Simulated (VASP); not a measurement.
# Rb2VF6 (Fm-3m) in VASP: single point with PBEsol

Aim: the single point of Rb2VF6 with PBEsol.

Program: VASP 6.6.1. These are calculated values, not measurements. Logs are shortened: lines on timing, memory, paths and dates and some standing lists are left out, and cuts for length are marked.

### Step 1. The cell of the first run

The structure is cubic, space group Fm-3m (No. 225). The conventional cell has a = 8.478 Å, b = 8.478 Å, c = 8.478 Å, α = 90.00°, β = 90.00°, γ = 90.00°. Rb (site symmetry -43m) has 12 F at 3.01 Å and 4 V at 3.67 Å within 4.0 Å. Within 2.5 Å of V (site symmetry m-3m) lie 6 F at 1.85 Å. Within 2.5 Å of F (site symmetry 4mm) lie 1 V at 1.85 Å.

### Step 2. Single point, PBEsol, collinear spin, ferromagnetic start

Input file INCAR:

```
  PREC = Accurate
  ENCUT = 520
  EDIFF = 1E-6
  ISMEAR = 0
  SIGMA = 0.1
  LREAL = F
  LASPH = T
  NELM = 150
  ALGO = Normal
  ISIF = 2
  LWAVE = F
  LCHARG = F
  ISPIN = 2
  MAGMOM = 0 0 2 0 0 0 0 0 0
  LORBIT = 11
  LMAXMIX = 4
  GGA = PS
  NBANDS = 50
```

Input file KPOINTS:

```
Automatic mesh
0
Gamma
  4 4 4
```

Input file POSCAR:

```
Rb2VF6
1.0
    0.0000000000      4.2388708500      4.2388708500
    4.2388708500      0.0000000000      4.2388708500
    4.2388708500      4.2388708500      0.0000000000
Rb V F
2 1 6
Direct
    0.2500000000      0.2500000000      0.2500000000
    0.7500000000      0.7500000000      0.7500000000
    0.0000000000      0.0000000000      0.0000000000
    0.7814575300      0.2185424700      0.2185424700
    0.2185424700      0.7814575300      0.7814575300
    0.2185424700      0.7814575300      0.2185424700
    0.7814575300      0.2185424700      0.7814575300
    0.2185424700      0.2185424700      0.7814575300
    0.7814575300      0.7814575300      0.2185424700
```

Potentials or basis: VASP PAW PBE potentials, release 64 (Rb_sv, V_sv, F).

Run with:

```console
> cat potpaw_PBE.64/Rb_sv/POTCAR potpaw_PBE.64/V_sv/POTCAR potpaw_PBE.64/F/POTCAR > POTCAR
> mpirun -np 1 vasp_std > vasp.out
```

OUTCAR:

```text
PREC = Accurate
   ENCUT = 520
   EDIFF = 1E-6
   ISMEAR = 0
   LREAL = F
   LASPH = T
   NELM = 150
   ISIF = 2
   ISPIN = 2
   LORBIT = 11
   GGA = PS

 ion  position               nearest neighbor table
   1  0.250  0.250  0.250-   4 3.01   7 3.01   9 3.01   5 3.01   6 3.01   9 3.01   5 3.01   7 3.01
                             8 3.01   4 3.01   6 3.01   8 3.01   3 3.67   3 3.67   3 3.67   3 3.67
   2  0.750  0.750  0.750-   5 3.01   7 3.01   9 3.01   4 3.01   6 3.01   9 3.01   4 3.01   7 3.01
                             8 3.01   5 3.01   6 3.01   8 3.01   3 3.67   3 3.67   3 3.67   3 3.67
   3  0.000  0.000  0.000-   4 1.85   5 1.85   6 1.85   7 1.85   8 1.85   9 1.85   2 3.67   2 3.67
                             1 3.67   2 3.67   2 3.67   1 3.67   1 3.67   1 3.67
   4  0.781  0.219  0.219-   3 1.85   2 3.01   1 3.01   2 3.01   1 3.01
   5  0.219  0.781  0.781-   3 1.85   2 3.01   2 3.01   1 3.01   1 3.01
   6  0.219  0.781  0.219-   3 1.85   2 3.01   1 3.01   2 3.01   1 3.01
   7  0.781  0.219  0.781-   3 1.85   2 3.01   2 3.01   1 3.01   1 3.01
   8  0.219  0.219  0.781-   3 1.85   2 3.01   1 3.01   2 3.01   1 3.01
   9  0.781  0.781  0.219-   3 1.85   2 3.01   2 3.01   1 3.01   1 3.01

  LATTYP: Found a face centered cubic cell.
 ALAT       =     8.4777417000

  Lattice vectors:

 A1 = (   0.0000000000,   4.2388708500,   4.2388708500)
 A2 = (   4.2388708500,   0.0000000000,   4.2388708500)
 A3 = (   4.2388708500,   4.2388708500,   0.0000000000)

Analysis of symmetry for initial positions (statically):
=====================================================================
 Subroutine PRICEL returns:
 Original cell was already a primitive cell.

 Routine SETGRP: Setting up the symmetry group for a
 face centered cubic supercell.

 Subroutine GETGRP returns: Found 48 space group operations
 (whereof 48 operations were pure point group operations)
 out of a pool of 48 trial point group operations.

The static configuration has the point symmetry O_h .

Analysis of symmetry for dynamics (positions and initial velocities):
=====================================================================
 Subroutine PRICEL returns:
 Original cell was already a primitive cell.

 Routine SETGRP: Setting up the symmetry group for a
 face centered cubic supercell.

 Subroutine GETGRP returns: Found 48 space group operations
 (whereof 48 operations were pure point group operations)
 out of a pool of 48 trial point group operations.

The dynamic configuration has the point symmetry O_h .

Analysis of structural, dynamic, and magnetic symmetry:
=====================================================================
 Subroutine PRICEL returns:
 Original cell was already a primitive cell.

 Routine SETGRP: Setting up the symmetry group for a
 face centered cubic supercell.

 Subroutine GETGRP returns: Found 48 space group operations
 (whereof 48 operations were pure point group operations)
 out of a pool of 48 trial point group operations.

The overall configuration has the point symmetry O_h .

 Subroutine INISYM returns: Found 48 space group operations
 (whereof 48 operations are pure point group operations),
 and found     1 'primitive' translations

----------------------------------------------------------------------------------------

                                     Primitive cell

  volume of cell :     152.3283

  direct lattice vectors                    reciprocal lattice vectors
     0.000000000  4.238870850  4.238870850    -0.117955941  0.117955941  0.117955941
     4.238870850  0.000000000  4.238870850     0.117955941 -0.117955941  0.117955941
     4.238870850  4.238870850  0.000000000     0.117955941  0.117955941 -0.117955941

  length of vectors
     5.994668645  5.994668645  5.994668645     0.204305683  0.204305683  0.204305683

  position of ions in fractional coordinates (direct lattice)
     0.250000000  0.250000000  0.250000000
     0.750000000  0.750000000  0.750000000
     0.000000000  0.000000000  0.000000000
     0.781457530  0.218542470  0.218542470
     0.218542470  0.781457530  0.781457530
     0.218542470  0.781457530  0.218542470
     0.781457530  0.218542470  0.781457530
     0.218542470  0.218542470  0.781457530
     0.781457530  0.781457530  0.218542470

  ion indices of the primitive-cell ions
   primitive index   ion index
[... 56 lines left out ...]
   ISTART =      0    job   : 0-new  1-cont  2-samecut
   ICHARG =      2    charge: 1-file 2-atom 10-const
   ISPIN  =      2    spin polarized calculation?
   LNONCOLLINEAR =      F non collinear calculations
   LSORBIT =      F    spin-orbit coupling
   LASPH  =      T    aspherical Exc in radial PAW
   ENCUT  =  520.0 eV  38.22 Ry    6.18 a.u.  11.15 11.15 11.15*2*pi/ulx,y,z
   NELM   =    150;   NELMIN=  2; NELMDL= -5     # of ELM steps
   EDIFF  = 0.1E-05   stopping-criterion for ELM
   LREAL  =      F    real-space projection
   EDIFFG = 0.1E-04   stopping-criterion for IOM
   NSW    =      0    number of steps for IOM
   IBRION =     -1    ionic relax: 0-MD 1-quasi-New 2-CG
   NFREE  =      0    steps in history (QN), initial steepest desc. (CG)
   ISIF   =      2    stress and relaxation
   ISYM   =      2    0-nonsym 1-usesym 2-fastsym
   POTIM  = 0.5000    time-step for ionic-motion
   TEBEG  =    0.0;   TEEND  =   0.0 temperature during run
   PSTRESS=    0.0 pullay stress
   NELECT =      73.0000    total number of electrons
   NUPDOWN=      -1.0000    fix difference up-down
   EMIN   =  10.00;   EMAX   =-10.00  energy-range for DOS
   EFERMI =   0.00;   METHOD = LEGACY
   ISMEAR =     0;   SIGMA  =   0.10  broadening in eV -4-tet -1-fermi 0-gaus
   EFERMI_NEDOS =   21; number of points for ismear=-14 and -15
   IALGO  =     38    algorithm
   IMIX   =      4    mixing-type and parameters
     AMIX     =   0.40;   BMIX     =  1.00
     AMIX_MAG =   1.60;   BMIX_MAG =  1.00
  volume/ion in A,a.u.               =      16.93       114.22
  Fermi-wavevector in a.u.,A,eV,Ry     =   1.281117  2.420961 22.330723  1.641262
  Thomas-Fermi vector in A             =   2.413506
   LORBIT       =     11    0 simple, 1 ext, 2 COOP (PROOUT), +10 PAW based schemes
   GGA     = PS    functional components
   LHFCALC =     F    Hartree Fock is set to
   AEXX    =    0.0000 exact exchange contribution
   IVDW    =     0    specifies the selected vdW correction
   LEPSILON=     F    determine dielectric tensor
   LRPA    =     F    only Hartree local field effects (RPA)
 spin polarized calculation
 Gauss-broadening in eV      SIGMA  =   0.10
  energy-cutoff  :      520.00
  volume of cell :      152.33
 maximum number of plane-waves:      4128
 NGX is ok and might be reduce to    48
   NGX = 23   NGY = 23   NGZ = 23

 number of electron      73.0000029 magnetization       0.9999988

 Free energy of the ion-electron system (eV)
  ---------------------------------------------------
  ext. energy  EPLUGINS =         0.00000000
  ---------------------------------------------------
  free energy    TOTEN  =       -49.85995989 eV

  energy without entropy =      -49.78999608  energy(sigma->0) =      -49.82497799

 E-fermi :   0.7773     XC(G=0):  -8.9074

 val. band max:        0.7655104543   @ k =   0.5000   0.2500   0.0000
 cond. band min:       0.7828548026   @ k =   0.0000   0.0000   0.0000
 fundamental gap:      0.0173443483
 Fermi energy:         0.7772987146

 spin component 1

 k-point     1 :       0.0000    0.0000    0.0000
  band No.  band energies     occupation
      1     -65.6484      1.00000
      2     -39.6322      1.00000
      3     -39.6322      1.00000
      4     -39.6322      1.00000
      5     -24.9859      1.00000
      6     -24.8828      1.00000
[... 397 lines left out ...]
     47       8.5181      0.00000
     48       9.7960      0.00000
 Fermi energy:         0.7772987146

 spin component 2

 k-point     1 :       0.0000    0.0000    0.0000
  band No.  band energies     occupation
      1     -64.6085      1.00000
      2     -38.6253      1.00000
      3     -38.6253      1.00000
      4     -38.6253      1.00000
      5     -24.9853      1.00000
      6     -24.8827      1.00000
[... 397 lines left out ...]
     47       8.5259      0.00000
     48       9.8150      0.00000
 [bands above 48 left out]

------------------------ aborting loop because EDIFF is reached ----------------------------------------

  FORCE on cell =-STRESS in cart. coord.  units (eV):
  Direction    XX          YY          ZZ          XY          YZ          ZX
  --------------------------------------------------------------------------------------
  -------------------------------------------------------------------------------------
  Total       -0.1011832     -0.1011832     -0.1011832      0.0000000     -0.0000000      0.0000000
  in kB       -1.0642370     -1.0642370     -1.0642370      0.0000000     -0.0000000      0.0000000
  external PRESSURE =      -1.0642370 kB  Pullay stress =       0.0000000 kB

 VOLUME and BASIS-vectors are now :
 -----------------------------------------------------------------------------
  energy-cutoff  :      520.00
  volume of cell :      152.33
      direct lattice vectors                 reciprocal lattice vectors
     0.000000000  4.238870850  4.238870850    -0.117955941  0.117955941  0.117955941
     4.238870850  0.000000000  4.238870850     0.117955941 -0.117955941  0.117955941
     4.238870850  4.238870850  0.000000000     0.117955941  0.117955941 -0.117955941

 POSITION                                       TOTAL-FORCE (eV/Angst)
 -----------------------------------------------------------------------------------
      2.11944      2.11944      2.11944         0.000000      0.000000      0.000000
      6.35831      6.35831      6.35831        -0.000000     -0.000000     -0.000000
      0.00000      0.00000      0.00000         0.000000      0.000000      0.000000
      1.85275      4.23887      4.23887        -0.089762      0.000000      0.000000
      6.62500      4.23887      4.23887         0.089762      0.000000      0.000000
      4.23887      1.85275      4.23887         0.000000     -0.089762      0.000000
      4.23887      6.62500      4.23887         0.000000      0.089762      0.000000
      4.23887      4.23887      1.85275         0.000000      0.000000     -0.089762
      4.23887      4.23887      6.62500         0.000000      0.000000      0.089762
 -----------------------------------------------------------------------------------
    total drift:                               -0.000000      0.000000      0.000000

  FREE ENERGIE OF THE ION-ELECTRON SYSTEM (eV)
  ---------------------------------------------------
  free  energy   TOTEN  =       -49.8599598936 eV

  energy  without entropy=      -49.7899960809  energy(sigma->0) =      -49.82497799

 total charge

# of ion       s       p       d       tot
------------------------------------------
    1        1.933   5.361   0.017   7.310
    2        1.933   5.361   0.017   7.310
    3        2.292   6.368   2.888  11.548
    4        1.739   4.333   0.000   6.073
    5        1.739   4.333   0.000   6.073
    6        1.739   4.333   0.000   6.073
    7        1.739   4.333   0.000   6.073
    8        1.739   4.333   0.000   6.073
    9        1.739   4.333   0.000   6.073
--------------------------------------------------
tot         16.594  43.088   2.922  62.604

 magnetization (x)

# of ion       s       p       d       tot
------------------------------------------
    1        0.000  -0.000   0.000   0.000
    2        0.000  -0.000   0.000   0.000
    3        0.007   0.008   0.936   0.951
    4       -0.000   0.001   0.000   0.001
    5       -0.000   0.001   0.000   0.001
    6       -0.000   0.001   0.000   0.001
    7       -0.000   0.001   0.000   0.001
    8       -0.000   0.001   0.000   0.001
    9       -0.000   0.001   0.000   0.001
--------------------------------------------------
tot          0.007   0.014   0.936   0.956
```

Run time: 2.4 min. Hardware: 1 thread of Intel Xeon Platinum 8488C (Sapphire Rapids), shared host; peak memory 0.44 GiB.

What came out:

* Free energy: -49.8600 eV
* Pressure: -0.1 GPa
* Largest force: 0.090 eV/Å
* Band gap on the k mesh: zero (filled and empty bands overlap)
* Net moment: 1.00 μB per cell
* Site moments: Rb +0.00; V +0.95; F +0.00 μB
* Valence electrons inside the program's atomic spheres: Rb 7.31; V 11.55; F 6.07

Forces in eV/Å, atoms in the order of the input:
```
Rb   0.000  0.000  0.000
Rb   0.000  0.000  0.000
V    0.000  0.000  0.000
F   -0.090  0.000  0.000
F    0.090  0.000  0.000
F    0.000 -0.090  0.000
F    0.000  0.090  0.000
F    0.000  0.000 -0.090
F    0.000  0.000  0.090
```

Caveat: the PAW data sets were made with another functional, which shifts forces and pressure a little; semilocal functionals often make such compounds metallic where correlation or magnetic order opens a gap, which also shifts bond lengths. With open d or f shells a metallic result of PBEsol can be an artefact of self-interaction; +U or a hybrid may open a gap.
